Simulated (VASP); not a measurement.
# Rb2TlSbF6 (Fm-3m) in VASP: single point with PBEsol

Aim: the single point of Rb2TlSbF6 with PBEsol.

Everything below comes from runs of VASP 6.6.1. Logs are shortened: lines on timing, memory, paths and dates and some standing lists are left out, and cuts for length are marked.

## Step 1: The cell of the first run

The structure is cubic, space group Fm-3m (No. 225). Conventional cell: a = 9.735 Å, b = 9.735 Å, c = 9.735 Å, α = 90.00°, β = 90.00°, γ = 90.00°. Within 4.5 Å of Rb (site symmetry -43m) lie 12 F at 3.45 Å and 4 Tl at 4.22 Å and 4 Sb at 4.22 Å. Tl (site symmetry m-3m) has 6 F at 2.67 Å within 3.5 Å. Sb (site symmetry m-3m) has 6 F at 2.20 Å within 2.9 Å. Within 2.9 Å of F (site symmetry 4mm) lie 1 Sb at 2.20 Å and 1 Tl at 2.67 Å.

## Step 2: Single point, PBEsol

File POSCAR:

```
Rb2TlSbF6
1.0
    0.0000000000      4.8672720000      4.8672720000
    4.8672720000      0.0000000000      4.8672720000
    4.8672720000      4.8672720000      0.0000000000
Rb Tl Sb F
2 1 1 6
Direct
    0.7500000000      0.7500000000      0.7500000000
    0.2500000000      0.2500000000      0.2500000000
    0.5000000000      0.5000000000      0.5000000000
    0.0000000000      0.0000000000      0.0000000000
    0.7738119998      0.2261880002      0.2261880002
    0.2261880002      0.2261880002      0.7738119998
    0.2261880002      0.7738119998      0.7738119998
    0.2261880002      0.7738119998      0.2261880002
    0.7738119998      0.2261880002      0.7738119998
    0.7738119998      0.7738119998      0.2261880002
```

File INCAR.step1:

```
PREC = Accurate
ENCUT = 520
EDIFF = 1E-7
ISMEAR = 0
SIGMA = 0.01
LREAL = False
LASPH = True
NELM = 60
ALGO = Normal
ISIF = 2
LWAVE = False
LCHARG = True
GGA = PS
NBANDS = 50
```

File KPOINTS.step1:

```
regular mesh
0
Gamma
  3 3 3
```

File INCAR.step2:

```
PREC = Accurate
ENCUT = 520
EDIFF = 1E-7
ISMEAR = -5
SIGMA = 0.01
LREAL = False
LASPH = True
NELM = 60
ALGO = Normal
ISIF = 2
LWAVE = False
LCHARG = False
GGA = PS
LORBIT = 10
NBANDS = 50
NEDOS = 2001
ICHARG = 11
```

File KPOINTS.step2:

```
regular mesh
0
Gamma
  5 5 5
```

Potentials or basis: VASP PAW PBE potentials, release 64 (Rb_sv, Tl_d, Sb, F).

Launch:

```bash
> cat potpaw_PBE.64/Rb_sv/POTCAR potpaw_PBE.64/Tl_d/POTCAR potpaw_PBE.64/Sb/POTCAR potpaw_PBE.64/F/POTCAR > POTCAR
> cp INCAR.step1 INCAR
> cp KPOINTS.step1 KPOINTS
> mpirun -np 1 vasp_std > vasp.out
> cp INCAR.step2 INCAR
> cp KPOINTS.step2 KPOINTS
> mpirun -np 1 vasp_std > vasp.out
```

OUTCAR:

```text
PREC = Accurate
   ENCUT = 520
   EDIFF = 1E-7
   ISMEAR = -5
   LREAL = False
   LASPH = True
   NELM = 60
   ISIF = 2
   GGA = PS
   LORBIT = 10
   ICHARG = 11

 ion  position               nearest neighbor table
   1  0.750  0.750  0.750-   7 3.45   9 3.45  10 3.45   5 3.45   8 3.45  10 3.45   5 3.45   6 3.45
                             9 3.45   6 3.45   7 3.45   8 3.45   4 4.22   3 4.22   3 4.22   4 4.22
   2  0.250  0.250  0.250-   5 3.45   9 3.45  10 3.45   7 3.45   8 3.45  10 3.45   6 3.45   7 3.45
                             9 3.45   5 3.45   6 3.45   8 3.45   3 4.22   4 4.22   4 4.22   4 4.22
   3  0.500  0.500  0.500-   5 2.67   6 2.67   7 2.67   8 2.67   9 2.67  10 2.67   2 4.22   2 4.22
                             1 4.22   2 4.22   2 4.22   1 4.22   1 4.22   1 4.22
   4  0.000  0.000  0.000-   5 2.20   6 2.20   7 2.20   8 2.20   9 2.20  10 2.20   1 4.22   1 4.22
                             1 4.22   2 4.22   1 4.22   2 4.22   2 4.22   2 4.22
   5  0.774  0.226  0.226-   4 2.20   3 2.67   2 3.45   1 3.45   1 3.45   2 3.45
   6  0.226  0.226  0.774-   4 2.20   3 2.67   2 3.45   1 3.45   1 3.45   2 3.45
   7  0.226  0.774  0.774-   4 2.20   3 2.67   1 3.45   1 3.45   2 3.45   2 3.45
   8  0.226  0.774  0.226-   4 2.20   3 2.67   2 3.45   1 3.45   1 3.45   2 3.45
   9  0.774  0.226  0.774-   4 2.20   3 2.67   1 3.45   1 3.45   2 3.45   2 3.45
  10  0.774  0.774  0.226-   4 2.20   3 2.67   1 3.45   1 3.45   2 3.45   2 3.45

  LATTYP: Found a face centered cubic cell.
 ALAT       =     9.7345440000

  Lattice vectors:

 A1 = (   0.0000000000,   4.8672720000,   4.8672720000)
 A2 = (   4.8672720000,   0.0000000000,   4.8672720000)
 A3 = (   4.8672720000,   4.8672720000,   0.0000000000)

Analysis of symmetry for initial positions (statically):
=====================================================================
 Subroutine PRICEL returns:
 Original cell was already a primitive cell.

 Routine SETGRP: Setting up the symmetry group for a
 face centered cubic supercell.

 Subroutine GETGRP returns: Found 48 space group operations
 (whereof 48 operations were pure point group operations)
 out of a pool of 48 trial point group operations.

The static configuration has the point symmetry O_h .

Analysis of symmetry for dynamics (positions and initial velocities):
=====================================================================
 Subroutine PRICEL returns:
 Original cell was already a primitive cell.

 Routine SETGRP: Setting up the symmetry group for a
 face centered cubic supercell.

 Subroutine GETGRP returns: Found 48 space group operations
[... 129 lines left out ...]
  Thomas-Fermi vector in A             =   2.277330
   LORBIT       =     10    0 simple, 1 ext, 2 COOP (PROOUT), +10 PAW based schemes
   GGA     = PS    functional components
   LHFCALC =     F    Hartree Fock is set to
   AEXX    =    0.0000 exact exchange contribution
   IVDW    =     0    specifies the selected vdW correction
   LEPSILON=     F    determine dielectric tensor
   LRPA    =     F    only Hartree local field effects (RPA)
 non-spin polarized calculation
 Fermi weights with tetrahedron method with Bloechl corrections
  energy-cutoff  :      520.00
  volume of cell :      230.61
 maximum number of plane-waves:      6230
 NGX is ok and might be reduce to    54

 number of electron      78.0000034 magnetization

 Free energy of the ion-electron system (eV)
  ---------------------------------------------------
  ext. energy  EPLUGINS =         0.00000000
  ---------------------------------------------------
  free energy    TOTEN  =       -44.39471012 eV

  energy without entropy =      -44.39471012  energy(sigma->0) =      -44.39471012

 E-fermi :   1.4231     XC(G=0):  -8.1002

 val. band max:        1.4119974188   @ k =   0.0000   0.0000   0.0000
 cond. band min:       3.9144592685   @ k =   0.0000   0.0000   0.0000
 fundamental gap:      2.5024618497
 Fermi energy:         1.4230882008

 k-point     1 :       0.0000    0.0000    0.0000
  band No.  band energies     occupation
      1     -25.6378      2.00000
      2     -25.6295      2.00000
      3     -21.6456      2.00000
      4     -21.3743      2.00000
      5     -21.3743      2.00000
      6     -21.3743      2.00000
[... 519 lines left out ...]
     49       7.7990      0.00000
     50       8.0610      0.00000

------------------------ aborting loop because EDIFF is reached ----------------------------------------

  FORCE on cell =-STRESS in cart. coord.  units (eV):
  Direction    XX          YY          ZZ          XY          YZ          ZX
  --------------------------------------------------------------------------------------
  -------------------------------------------------------------------------------------
  Total       -2.8458403     -2.8458403     -2.8458403      0.0000000      0.0000000      0.0000000
  in kB      -19.7712559    -19.7712559    -19.7712559      0.0000000      0.0000000      0.0000000
  external PRESSURE =     -19.7712559 kB  Pullay stress =       0.0000000 kB

 VOLUME and BASIS-vectors are now :
 -----------------------------------------------------------------------------
  energy-cutoff  :      520.00
  volume of cell :      230.61
      direct lattice vectors                 reciprocal lattice vectors
     0.000000000  4.867272000  4.867272000    -0.102726948  0.102726948  0.102726948
     4.867272000  0.000000000  4.867272000     0.102726948 -0.102726948  0.102726948
     4.867272000  4.867272000  0.000000000     0.102726948  0.102726948 -0.102726948

 POSITION                                       TOTAL-FORCE (eV/Angst)
 -----------------------------------------------------------------------------------
      7.30091      7.30091      7.30091        -0.000000      0.000000      0.000000
      2.43364      2.43364      2.43364        -0.000000      0.000000      0.000000
      4.86727      4.86727      4.86727        -0.000000      0.000000      0.000000
      0.00000      0.00000      0.00000        -0.000000      0.000000      0.000000
      2.20184      4.86727      4.86727        -0.119311      0.000000      0.000000
      4.86727      4.86727      2.20184        -0.000000      0.000000     -0.119311
      7.53271      4.86727      4.86727         0.119311      0.000000      0.000000
      4.86727      2.20184      4.86727        -0.000000     -0.119311      0.000000
      4.86727      7.53271      4.86727        -0.000000      0.119311      0.000000
      4.86727      4.86727      7.53271        -0.000000      0.000000      0.119311
 -----------------------------------------------------------------------------------
    total drift:                               -0.000000     -0.000000     -0.000000

  FREE ENERGIE OF THE ION-ELECTRON SYSTEM (eV)
  ---------------------------------------------------
  free  energy   TOTEN  =       -44.3947101175 eV

  energy  without entropy=      -44.3947101175  energy(sigma->0) =      -44.39471012

 total charge

# of ion       s       p       d       tot
------------------------------------------
    1        1.929   5.357   0.007   7.293
    2        1.929   5.357   0.007   7.293
    3        1.305   0.127   9.685  11.117
    4        1.403   0.631   0.101   2.135
    5        1.742   4.300   0.000   6.042
    6        1.742   4.300   0.000   6.042
    7        1.742   4.300   0.000   6.042
    8        1.742   4.300   0.000   6.042
    9        1.742   4.300   0.000   6.042
   10        1.742   4.300   0.000   6.042
--------------------------------------------------
tot         17.021  37.268   9.800  64.089
```

OUTCAR.step1:

```text
PREC = Accurate
   ENCUT = 520
   EDIFF = 1E-7
   ISMEAR = 0
   LREAL = False
[... 446 lines left out ...]
      7.53271      4.86727      4.86727         0.119780      0.000000      0.000000
      4.86727      2.20184      4.86727        -0.000000     -0.119780      0.000000
      4.86727      7.53271      4.86727        -0.000000      0.119780      0.000000
      4.86727      4.86727      7.53271        -0.000000      0.000000      0.119780
 -----------------------------------------------------------------------------------
    total drift:                                0.000000      0.000000      0.000000

  FREE ENERGIE OF THE ION-ELECTRON SYSTEM (eV)
  ---------------------------------------------------
  free  energy   TOTEN  =       -44.3936728479 eV

  energy  without entropy=      -44.3936728479  energy(sigma->0) =      -44.39367285
```

OSZICAR.step1:

```text
N       E                     dE             d eps       ncg     rms          rms(c)
DAV:   1     0.587418335271E+03    0.58742E+03   -0.38417E+04   400   0.140E+03
DAV:   2     0.878833699824E+00   -0.58654E+03   -0.57106E+03   486   0.327E+02
DAV:   3    -0.471011464477E+02   -0.47980E+02   -0.47597E+02   478   0.952E+01
DAV:   4    -0.495078030329E+02   -0.24067E+01   -0.24027E+01   592   0.165E+01
DAV:   5    -0.495267882362E+02   -0.18985E-01   -0.18977E-01   528   0.154E+00    0.129E+01
DAV:   6    -0.445436900404E+02    0.49831E+01   -0.19902E+01   480   0.219E+01    0.644E+00
DAV:   7    -0.444575169818E+02    0.86173E-01   -0.13702E+00   438   0.513E+00    0.290E+00
DAV:   8    -0.443915270450E+02    0.65990E-01   -0.12573E-01   440   0.216E+00    0.873E-01
DAV:   9    -0.443913794823E+02    0.14756E-03   -0.40154E-02   488   0.993E-01    0.223E-01
DAV:  10    -0.443936174984E+02   -0.22380E-02   -0.68659E-03   494   0.368E-01    0.578E-02
DAV:  11    -0.443936495966E+02   -0.32098E-04   -0.51842E-04   494   0.100E-01    0.298E-02
DAV:  12    -0.443936688859E+02   -0.19289E-04   -0.73602E-05   500   0.426E-02    0.976E-03
DAV:  13    -0.443936721348E+02   -0.32488E-05   -0.88241E-06   452   0.116E-02    0.444E-03
DAV:  14    -0.443936726304E+02   -0.49560E-06   -0.11302E-06   446   0.541E-03    0.147E-03
DAV:  15    -0.443936728255E+02   -0.19517E-06   -0.16946E-07   366   0.193E-03    0.559E-04
DAV:  16    -0.443936728479E+02   -0.22404E-07   -0.22703E-08   276   0.754E-04
   1 F= -.44393673E+02 E0= -.44393673E+02  d E =-.831252E-53
```

Wall time 5.3 min (1 thread of Intel Xeon 8259CL, shared host); peak memory 0.43 GiB.

What came out:

```yaml
Valence_electrons_inside_the_program's_atomic_spheres: Rb 7.29; Tl 11.12; Sb 2.13; F 6.04
```

Levels at points of the mesh, in eV from the valence-band top:
| k point | band 37 | band 38 | band 39 | band 40 | band 41 | band 42 |
| --- | --- | --- | --- | --- | --- | --- |
| (0.00, 0.00, 0.00) | -3.77 | -3.77 | 0.00 | 2.50 | 2.50 | 2.50 |

Caveat: the PAW data sets were made with another functional, which shifts forces and pressure a little; spin-orbit coupling is left out, which moves the levels of the heavy elements.
